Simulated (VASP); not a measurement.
# CaPb3 (Pm-3m) in VASP: single point with r2SCAN

Aim: the single point of CaPb3 with r2SCAN.

Program: VASP 6.6.1. These are calculated values, not measurements. Logs are shortened: lines on timing, memory, paths and dates and some standing lists are left out, and cuts for length are marked.

## (1) The cell of the first run

Symmetry: Pm-3m, No. 221, cubic system. The conventional cell has a = 4.918 Å, b = 4.918 Å, c = 4.918 Å, α = 90.00°, β = 90.00°, γ = 90.00°. Within 4.6 Å of Ca (site symmetry m-3m) lie 12 Pb at 3.48 Å. Within 4.6 Å of Pb (site symmetry 4/mmm) lie 4 Ca at 3.48 Å and 8 Pb at 3.48 Å.

## (2) Single point, r2SCAN

POSCAR reads:

```
CaPb3
1.0
    4.9175170000      0.0000000000      0.0000000000
    0.0000000000      4.9175170000      0.0000000000
    0.0000000000      0.0000000000      4.9175170000
Ca Pb
1 3
Direct
    0.0000000000      0.0000000000      0.0000000000
    0.0000000000      0.5000000000      0.5000000000
    0.5000000000      0.5000000000      0.0000000000
    0.5000000000      0.0000000000      0.5000000000
```

INCAR.step1 reads:

```
SYSTEM = CaPb3
PREC     = Accurate       ! precision mode
ENCUT    = 520            ! plane-wave cutoff, eV
ISMEAR   = 0              ! smearing method
SIGMA    = 0.1            ! smearing width, eV
LREAL    = .FALSE.        ! projectors in reciprocal space
LASPH    = .TRUE.         ! aspherical terms in the spheres
NELM     = 100            ! most SCF steps
NBANDS   = 34             ! bands
GGA      = PE             ! functional
ALGO     = Normal         ! electronic algorithm
EDIFF    = 1E-4           ! SCF threshold, eV
LWAVE    = .TRUE.         ! write WAVECAR
LCHARG   = .FALSE.        ! write CHGCAR
```

INCAR.step2 reads:

```
SYSTEM = CaPb3
PREC     = Accurate       ! precision mode
ENCUT    = 520            ! plane-wave cutoff, eV
EDIFF    = 1E-6           ! SCF threshold, eV
ISMEAR   = 0              ! smearing method
SIGMA    = 0.1            ! smearing width, eV
LREAL    = .FALSE.        ! projectors in reciprocal space
LASPH    = .TRUE.         ! aspherical terms in the spheres
NELM     = 100            ! most SCF steps
ALGO     = Normal         ! electronic algorithm
ISIF     = 2              ! what is computed and relaxed
LWAVE    = .FALSE.        ! write WAVECAR
LCHARG   = .TRUE.         ! write CHGCAR
METAGGA  = R2SCAN         ! meta-GGA
LMIXTAU  = .TRUE.       
LELF     = .TRUE.         ! ELF
LVHAR    = .TRUE.       
NBANDS   = 34             ! bands
ISTART   = 1
```

KPOINTS reads:

```
Automatic mesh
0
G
  10 10 10
  0 0 0
```

Potentials or basis: VASP PAW PBE potentials, release 64 (Ca_sv, Pb_d).

The run is started by

```sh
$ cat potpaw_PBE.64/Ca_sv/POTCAR potpaw_PBE.64/Pb_d/POTCAR > POTCAR
$ cp INCAR.step1 INCAR
$ mpirun -np 1 vasp_std > vasp.out
$ cp INCAR.step2 INCAR
$ mpirun -np 1 vasp_std > vasp.out
```

OUTCAR:

```text
SYSTEM = CaPb3
   PREC = Accurate
   ENCUT = 520
   EDIFF = 1E-6
   ISMEAR = 0
   LREAL = .FALSE.
   LASPH = .TRUE.
   NELM = 100
   ISIF = 2
   METAGGA = R2SCAN
   ISTART = 1

 ion  position               nearest neighbor table
   1  0.000  0.000  0.000-   2 3.48   3 3.48   4 3.48   2 3.48   4 3.48   2 3.48   3 3.48   2 3.48
                             3 3.48   4 3.48   4 3.48   3 3.48
   2  0.000  0.500  0.500-   1 3.48   3 3.48   4 3.48   1 3.48   3 3.48   1 3.48   4 3.48   1 3.48
                             3 3.48   4 3.48   3 3.48   4 3.48
   3  0.500  0.500  0.000-   1 3.48   2 3.48   4 3.48   2 3.48   4 3.48   1 3.48   4 3.48   4 3.48
                             1 3.48   2 3.48   2 3.48   1 3.48
   4  0.500  0.000  0.500-   1 3.48   2 3.48   3 3.48   1 3.48   3 3.48   2 3.48   3 3.48   3 3.48
                             1 3.48   2 3.48   1 3.48   2 3.48

  LATTYP: Found a simple cubic cell.
 ALAT       =     4.9175170000

  Lattice vectors:

 A1 = (   4.9175170000,   0.0000000000,   0.0000000000)
 A2 = (   0.0000000000,   4.9175170000,   0.0000000000)
 A3 = (   0.0000000000,   0.0000000000,   4.9175170000)

Analysis of symmetry for initial positions (statically):
=====================================================================
 Subroutine PRICEL returns:
 Original cell was already a primitive cell.

 Routine SETGRP: Setting up the symmetry group for a
 simple cubic supercell.

 Subroutine GETGRP returns: Found 48 space group operations
 (whereof 48 operations were pure point group operations)
 out of a pool of 48 trial point group operations.

The static configuration has the point symmetry O_h .

Analysis of symmetry for dynamics (positions and initial velocities):
=====================================================================
 Subroutine PRICEL returns:
 Original cell was already a primitive cell.

 Routine SETGRP: Setting up the symmetry group for a
 simple cubic supercell.

 Subroutine GETGRP returns: Found 48 space group operations
 (whereof 48 operations were pure point group operations)
 out of a pool of 48 trial point group operations.

The dynamic configuration has the point symmetry O_h .

 Subroutine INISYM returns: Found 48 space group operations
 (whereof 48 operations are pure point group operations),
 and found     1 'primitive' translations

----------------------------------------------------------------------------------------

                                     Primitive cell

  volume of cell :     118.9153

  direct lattice vectors                    reciprocal lattice vectors
     4.917517000  0.000000000  0.000000000     0.203354660  0.000000000  0.000000000
     0.000000000  4.917517000  0.000000000     0.000000000  0.203354660  0.000000000
     0.000000000  0.000000000  4.917517000     0.000000000  0.000000000  0.203354660

  length of vectors
     4.917517000  4.917517000  4.917517000     0.203354660  0.203354660  0.203354660

  position of ions in fractional coordinates (direct lattice)
     0.000000000  0.000000000  0.000000000
     0.000000000  0.500000000  0.500000000
     0.500000000  0.500000000  0.000000000
     0.500000000  0.000000000  0.500000000

  ion indices of the primitive-cell ions
   primitive index   ion index
                 1           1
                 2           2
                 3           3
                 4           4

----------------------------------------------------------------------------------------

 KPOINTS: Automatic mesh

Automatic generation of k-mesh.
 Grid dimensions read from file:
 generate k-points for:   10   10   10

 Generating k-lattice:

  Cartesian coordinates                     Fractional coordinates (reciprocal lattice)
     0.020335466  0.000000000  0.000000000     0.100000000  0.000000000  0.000000000
     0.000000000  0.020335466  0.000000000     0.000000000  0.100000000  0.000000000
     0.000000000  0.000000000  0.020335466     0.000000000  0.000000000  0.100000000

  Length of vectors
     0.020335466  0.020335466  0.020335466

  Shift w.r.t. Gamma in fractional coordinates (k-lattice)
     0.000000000  0.000000000  0.000000000

 Subroutine IBZKPT returns following result:
 ===========================================

 Found     56 irreducible k-points:

 Following reciprocal coordinates:
            Coordinates               Weight
  0.000000  0.000000  0.000000      1.000000
  0.100000  0.000000  0.000000      6.000000
  0.200000  0.000000  0.000000      6.000000
  0.300000  0.000000  0.000000      6.000000
  0.400000  0.000000  0.000000      6.000000
  0.500000  0.000000  0.000000      3.000000
[... 16 lines left out ...]
  0.200000  0.100000  0.100000     24.000000
  0.300000  0.100000  0.100000     24.000000
 [... further k-points ...]
   k-points           NKPTS =     56   k-points in BZ     NKDIM =     56   number of bands    NBANDS=     34
   number of dos      NEDOS =    301   number of ions     NIONS =      4
   total plane-waves  NPLWV =  64000
   dimension x,y,z NGX =    40 NGY =   40 NGZ =   40
   dimension x,y,z NGXF=    80 NGYF=   80 NGZF=   80
   ions per type =               1   3
   NGX,Y,Z   is equivalent  to a cutoff of  13.52, 13.52, 13.52 a.u.
   NGXF,Y,Z  is equivalent  to a cutoff of  27.05, 27.05, 27.05 a.u.
 SYSTEM =  CaPb3
   PREC   = accura    normal or accurate (medium, high low for compatibility)
   ISTART =      1    job   : 0-new  1-cont  2-samecut
   ICHARG =      0    charge: 1-file 2-atom 10-const
   ISPIN  =      1    spin polarized calculation?
   LNONCOLLINEAR =      F non collinear calculations
   LSORBIT =      F    spin-orbit coupling
   LASPH  =      T    aspherical Exc in radial PAW
   ENCUT  =  520.0 eV  38.22 Ry    6.18 a.u.   9.14  9.14  9.14*2*pi/ulx,y,z
   NELM   =    100;   NELMIN=  2; NELMDL=  0     # of ELM steps
   EDIFF  = 0.1E-05   stopping-criterion for ELM
   LREAL  =      F    real-space projection
   EDIFFG = 0.1E-04   stopping-criterion for IOM
   NSW    =      0    number of steps for IOM
   IBRION =     -1    ionic relax: 0-MD 1-quasi-New 2-CG
   NFREE  =      0    steps in history (QN), initial steepest desc. (CG)
   ISIF   =      2    stress and relaxation
   ISYM   =      2    0-nonsym 1-usesym 2-fastsym
   POTIM  = 0.5000    time-step for ionic-motion
   TEBEG  =    0.0;   TEEND  =   0.0 temperature during run
   PSTRESS=    0.0 pullay stress
   NELECT =      52.0000    total number of electrons
   NUPDOWN=      -1.0000    fix difference up-down
   EMIN   =  10.00;   EMAX   =-10.00  energy-range for DOS
   EFERMI =   0.00;   METHOD = LEGACY
   ISMEAR =     0;   SIGMA  =   0.10  broadening in eV -4-tet -1-fermi 0-gaus
   EFERMI_NEDOS =   21; number of points for ismear=-14 and -15
   IALGO  =     38    algorithm
   IMIX   =      4    mixing-type and parameters
     AMIX     =   0.40;   BMIX     =  1.00
     AMIX_MAG =   1.60;   BMIX_MAG =  1.00
  volume/ion in A,a.u.               =      29.73       200.62
  Fermi-wavevector in a.u.,A,eV,Ry     =   1.242596  2.348167 21.008017  1.544046
  Thomas-Fermi vector in A             =   2.376944
   LORBIT       =      0    0 simple, 1 ext, 2 COOP (PROOUT), +10 PAW based schemes
   METAGGA = R2SCAN    functional components
   LHFCALC =     F    Hartree Fock is set to
   AEXX    =    0.0000 exact exchange contribution
   IVDW    =     0    specifies the selected vdW correction
   LEPSILON=     F    determine dielectric tensor
   LRPA    =     F    only Hartree local field effects (RPA)
 non-spin polarized calculation
 Gauss-broadening in eV      SIGMA  =   0.10
  energy-cutoff  :      520.00
  volume of cell :      118.92
 maximum number of plane-waves:      3225
 NGX is ok and might be reduce to    40
   NGX = 19   NGY = 19   NGZ = 19

 number of electron      51.9999984 magnetization

 Free energy of the ion-electron system (eV)
  ---------------------------------------------------
  ext. energy  EPLUGINS =         0.00000000
  ---------------------------------------------------
  free energy    TOTEN  =      -177.46466084 eV

  energy without entropy =     -177.45611867  energy(sigma->0) =     -177.46038975

 E-fermi :   6.4563     XC(G=0): -10.6443

 val. band max:        6.4367096671   @ k =   0.4000   0.2000   0.0000
 cond. band min:       6.4711521842   @ k =   0.5000   0.0000   0.0000
 fundamental gap:      0.0344425171
 Fermi energy:         6.4562793943

 k-point     1 :       0.0000    0.0000    0.0000
  band No.  band energies     occupation
      1     -37.0321      2.00000
      2     -17.1741      2.00000
      3     -17.1741      2.00000
      4     -17.1741      2.00000
      5     -11.2628      2.00000
      6     -11.2628      2.00000
[... 26 lines left out ...]
     33       9.3567      0.00000
     34       9.3567      0.00000

 k-point     2 :       0.1000    0.0000    0.0000
  band No.  band energies     occupation
      1     -37.0321      2.00000
      2     -17.1753      2.00000
      3     -17.1743      2.00000
      4     -17.1743      2.00000
      5     -11.2610      2.00000
      6     -11.2525      2.00000
[... 26 lines left out ...]
     33       9.8004      0.00000
     34      10.0088      0.00000

 k-point     3 :       0.2000    0.0000    0.0000
  band No.  band energies     occupation
      1     -37.0321      2.00000
      2     -17.1784      2.00000
      3     -17.1746      2.00000
      4     -17.1746      2.00000
      5     -11.2562      2.00000
      6     -11.2226      2.00000
[... 26 lines left out ...]
     33      10.3337      0.00000
     34      10.3337      0.00000

 k-point     4 :       0.3000    0.0000    0.0000
  band No.  band energies     occupation
      1     -37.0320      2.00000
      2     -17.1822      2.00000
      3     -17.1751      2.00000
      4     -17.1751      2.00000
      5     -11.2501      2.00000
      6     -11.1866      2.00000
[... 26 lines left out ...]
     33      10.0471      0.00000
     34      10.5109      0.00000

 k-point     5 :       0.4000    0.0000    0.0000
  band No.  band energies     occupation
      1     -37.0319      2.00000
      2     -17.1853      2.00000
      3     -17.1754      2.00000
      4     -17.1754      2.00000
      5     -11.2449      2.00000
      6     -11.1566      2.00000
[... 621 lines left out ...]
 k-point    22 :       0.1000    0.1000    0.1000
  band No.  band energies     occupation
      1     -37.0321      2.00000
      2     -17.1762      2.00000
      3     -17.1751      2.00000
      4     -17.1751      2.00000
      5     -11.2495      2.00000
      6     -11.2390      2.00000
[... 26 lines left out ...]
     33       9.7388      0.00000
     34      10.6540      0.00000

 k-point    23 :       0.2000    0.1000    0.1000
  band No.  band energies     occupation
      1     -37.0320      2.00000
      2     -17.1786      2.00000
      3     -17.1758      2.00000
      4     -17.1754      2.00000
      5     -11.2415      2.00000
      6     -11.2202      2.00000
[... 26 lines left out ...]
     33      10.0504      0.00000
     34      10.5553      0.00000

 k-point    24 :       0.3000    0.1000    0.1000
  band No.  band energies     occupation
      1     -37.0319      2.00000
      2     -17.1820      2.00000
      3     -17.1763      2.00000
      4     -17.1757      2.00000
      5     -11.2339      2.00000
      6     -11.1896      2.00000
[... 26 lines left out ...]
     33      10.2767      0.00000
     34      10.5127      0.00000

 [... further k-points ...]

------------------------ aborting loop because EDIFF is reached ----------------------------------------

  FORCE on cell =-STRESS in cart. coord.  units (eV):
  Direction    XX          YY          ZZ          XY          YZ          ZX
  --------------------------------------------------------------------------------------
  -------------------------------------------------------------------------------------
  Total       -0.0432309     -0.0432309     -0.0432309     -0.0000000      0.0000000     -0.0000000
  in kB       -0.5824613     -0.5824613     -0.5824613     -0.0000000      0.0000000     -0.0000000
  external PRESSURE =      -0.5824613 kB  Pullay stress =       0.0000000 kB

 VOLUME and BASIS-vectors are now :
 -----------------------------------------------------------------------------
  energy-cutoff  :      520.00
  volume of cell :      118.92
      direct lattice vectors                 reciprocal lattice vectors
     4.917517000  0.000000000  0.000000000     0.203354660  0.000000000  0.000000000
     0.000000000  4.917517000  0.000000000     0.000000000  0.203354660  0.000000000
     0.000000000  0.000000000  4.917517000     0.000000000  0.000000000  0.203354660

 POSITION                                       TOTAL-FORCE (eV/Angst)
 -----------------------------------------------------------------------------------
      0.00000      0.00000      0.00000         0.000000      0.000000      0.000000
      0.00000      2.45876      2.45876         0.000000      0.000000      0.000000
      2.45876      2.45876      0.00000         0.000000      0.000000      0.000000
      2.45876      0.00000      2.45876         0.000000      0.000000      0.000000
 -----------------------------------------------------------------------------------
    total drift:                               -0.000000     -0.000000     -0.000000

  FREE ENERGIE OF THE ION-ELECTRON SYSTEM (eV)
  ---------------------------------------------------
  free  energy   TOTEN  =      -177.4646608389 eV

  energy  without entropy=     -177.4561186685  energy(sigma->0) =     -177.46038975
```

It took 7.6 min on 1 thread of AMD EPYC 9R45 (Zen 5), shared host; peak memory 0.35 GiB.

What came out:

* Free energy: -177.4647 eV
* Pressure: -0.1 GPa
* Band gap on the k mesh: zero (bands 26 and 27 overlap by 2.33 eV)

Levels at points of the mesh, in eV from the Fermi level:
```
           k point  band 23  band 24  band 25  band 26  band 27  band 28  band 29  band 30
(0.00, 0.00, 0.00)    -2.78    -2.78    -2.78     2.15     2.15     2.15     2.27     2.76
(0.50, 0.00, 0.00)    -1.93    -1.93    -0.73    -0.48     0.01     0.01     1.15     2.97
(0.50, 0.50, 0.00)    -4.07    -0.97    -0.47    -0.47     0.31     0.31     0.52     2.96
(0.50, 0.50, 0.50)    -4.40    -3.42    -3.42    -3.42     1.67     3.64     3.64     3.85
```

Caveat: the PAW data sets were made with another functional, which shifts forces and pressure a little; spin-orbit coupling is left out, which moves the levels of the heavy elements.
